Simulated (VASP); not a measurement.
Ca12Sn4H7 (a cell with a defect): single point with PBE

Ca12Sn4H7 (a cell with a defect):

```xyz
23
Lattice="4.4330 -5.6855 0.0000 4.4330 5.6855 0.0000 0.0000 0.0000 10.4400" Properties=species:S:1:pos:R:3 pbc="T T T"
Ca    4.2459   -4.5433    1.3820
Ca    4.2645    4.8293    3.8901
Ca    6.5189   -1.7535    1.2458
Ca    2.5831    1.6765    3.8024
Ca    5.9426    1.5279    3.8701
Ca    2.9508   -1.4560    1.4371
Ca    4.7915   -4.2960    6.4856
Ca    4.2452    4.5818    8.9878
Ca    6.2391   -1.2440    6.4747
Ca    2.7543    1.5255    9.1452
Ca    6.4443    1.8504    9.1743
Ca    2.6529   -1.5306    6.5558
Sn    4.6468    2.1239    1.0979
Sn    4.2243   -2.5673    3.8858
Sn    4.2292    2.0349    6.7227
Sn    4.4857   -1.9942    9.2336
H     7.1970    0.1485    2.7556
H     7.4397    0.0205    0.0335
H     1.4034    0.1757    2.6212
H     1.6701    0.0260    5.2306
H     7.4118    0.3617    7.6744
H     7.3103    0.1659    5.5369
H     1.5339    0.0788    7.9250
```

* Program: VASP 6.6.1
* Task: single point
* Functional: PBE
* Potentials or basis: VASP PAW PBE potentials, release 64 (Ca_sv, Sn_d, H)
* Cutoff: 520 eV
* k mesh: 1 × 1 × 1
* Occupations: fermi-dirac, width 0.05 eV
* Spin: no spin polarisation

- Pressure: 1.9 GPa
- Largest force: 1.711 eV/Å
- Band gap on the k mesh: none (metal or under the smearing width)

Forces on the atoms (eV/Å):
```
Ca   0.155  0.065 -0.074
Ca   0.778 -0.192  0.792
Ca  -0.480  0.981  0.238
Ca   0.019 -0.758  0.317
Ca   0.297 -0.289  0.562
Ca  -0.833  0.924  0.030
Ca  -0.499 -0.848  0.499
Ca   0.198  0.398 -0.231
Ca  -0.345 -0.168  0.449
Ca  -0.462 -0.693  0.247
Ca  -0.079 -1.122 -0.548
Ca  -0.329  0.575 -0.244
Sn  -0.232  0.671  0.930
Sn   0.766  0.136  0.477
Sn   0.381  1.131 -1.226
Sn   0.600 -0.194 -0.461
H   -0.031 -0.346 -0.474
H   -0.125 -0.082 -0.207
H    0.128 -0.223 -0.295
H   -0.260  0.028 -0.192
H    0.074 -0.202  0.384
H    0.444  0.527 -1.103
H   -0.167 -0.320  0.129
```

Stress tensor (GPa, compression positive):
```
 0.87  0.02 -0.10
 0.02  1.49 -0.71
-0.10 -0.71  3.40
```

Levels at points of the mesh, in eV from the Fermi level:
| k point | band 87 | band 88 | band 89 | band 90 | band 91 | band 92 | band 93 | band 94 | band 95 | band 96 |
| --- | --- | --- | --- | --- | --- | --- | --- | --- | --- | --- |
| (0.00, 0.00, 0.00) | -0.96 | -0.90 | -0.78 | -0.59 | -0.55 | 0.00 | 0.37 | 0.82 | 0.96 | 1.02 |

It took 82 s on 1 thread of Intel(R) Xeon(R) Platinum 8488C (Sapphire Rapids), with other jobs on the host, peak memory 0.5 GiB.
